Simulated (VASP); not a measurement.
Wanted: the native input for a VASP 6.6.1 run.

- Task: dielectric tensor
- Functional: PBEsol
- Potentials or basis: VASP PAW PBE potentials, release 64 (Pb_d, S)
- Cutoff: 520 eV
- k mesh: 9 × 9 × 9
- Occupations: gaussian, width 0.01 eV
- Spin: no spin polarisation
- Dipole correction: no
- Further INCAR settings: ALGO = Normal; EDIFF = 1e-08

The structure of PbS (Galena) lies in POSCAR:

```
PbS
1.0
    0.0000000000      2.9648500000      2.9648500000
    2.9648500000      0.0000000000      2.9648500000
    2.9648500000      2.9648500000      0.0000000000
Pb S
1 1
Direct
    0.0000000000      0.0000000000      0.0000000000
    0.5000000000      0.5000000000      0.5000000000
```

One way to write it, as run:

INCAR

```
ALGO = Normal
EDIFF = 1E-8
ENCUT = 520
GGA = PS
ISIF = 2
ISMEAR = 0
LASPH = T
LCHARG = F
LEPSILON = T
LREAL = F
LWAVE = F
NELM = 80
PREC = Accurate
SIGMA = 0.01
```

KPOINTS

```
k-points
0
Gamma
  9 9 9
```

Potentials or basis: VASP PAW PBE potentials, release 64 (Pb_d, S).

Run with:

```sh
$ cat potpaw_PBE.64/Pb_d/POTCAR potpaw_PBE.64/S/POTCAR > POTCAR
$ mpirun -np 1 vasp_std > vasp.out
```

Run time: 2 min on 1 thread of Intel(R) Xeon(R) 6975P-C (Granite Rapids) (shared host), peak memory 0.31 GiB.
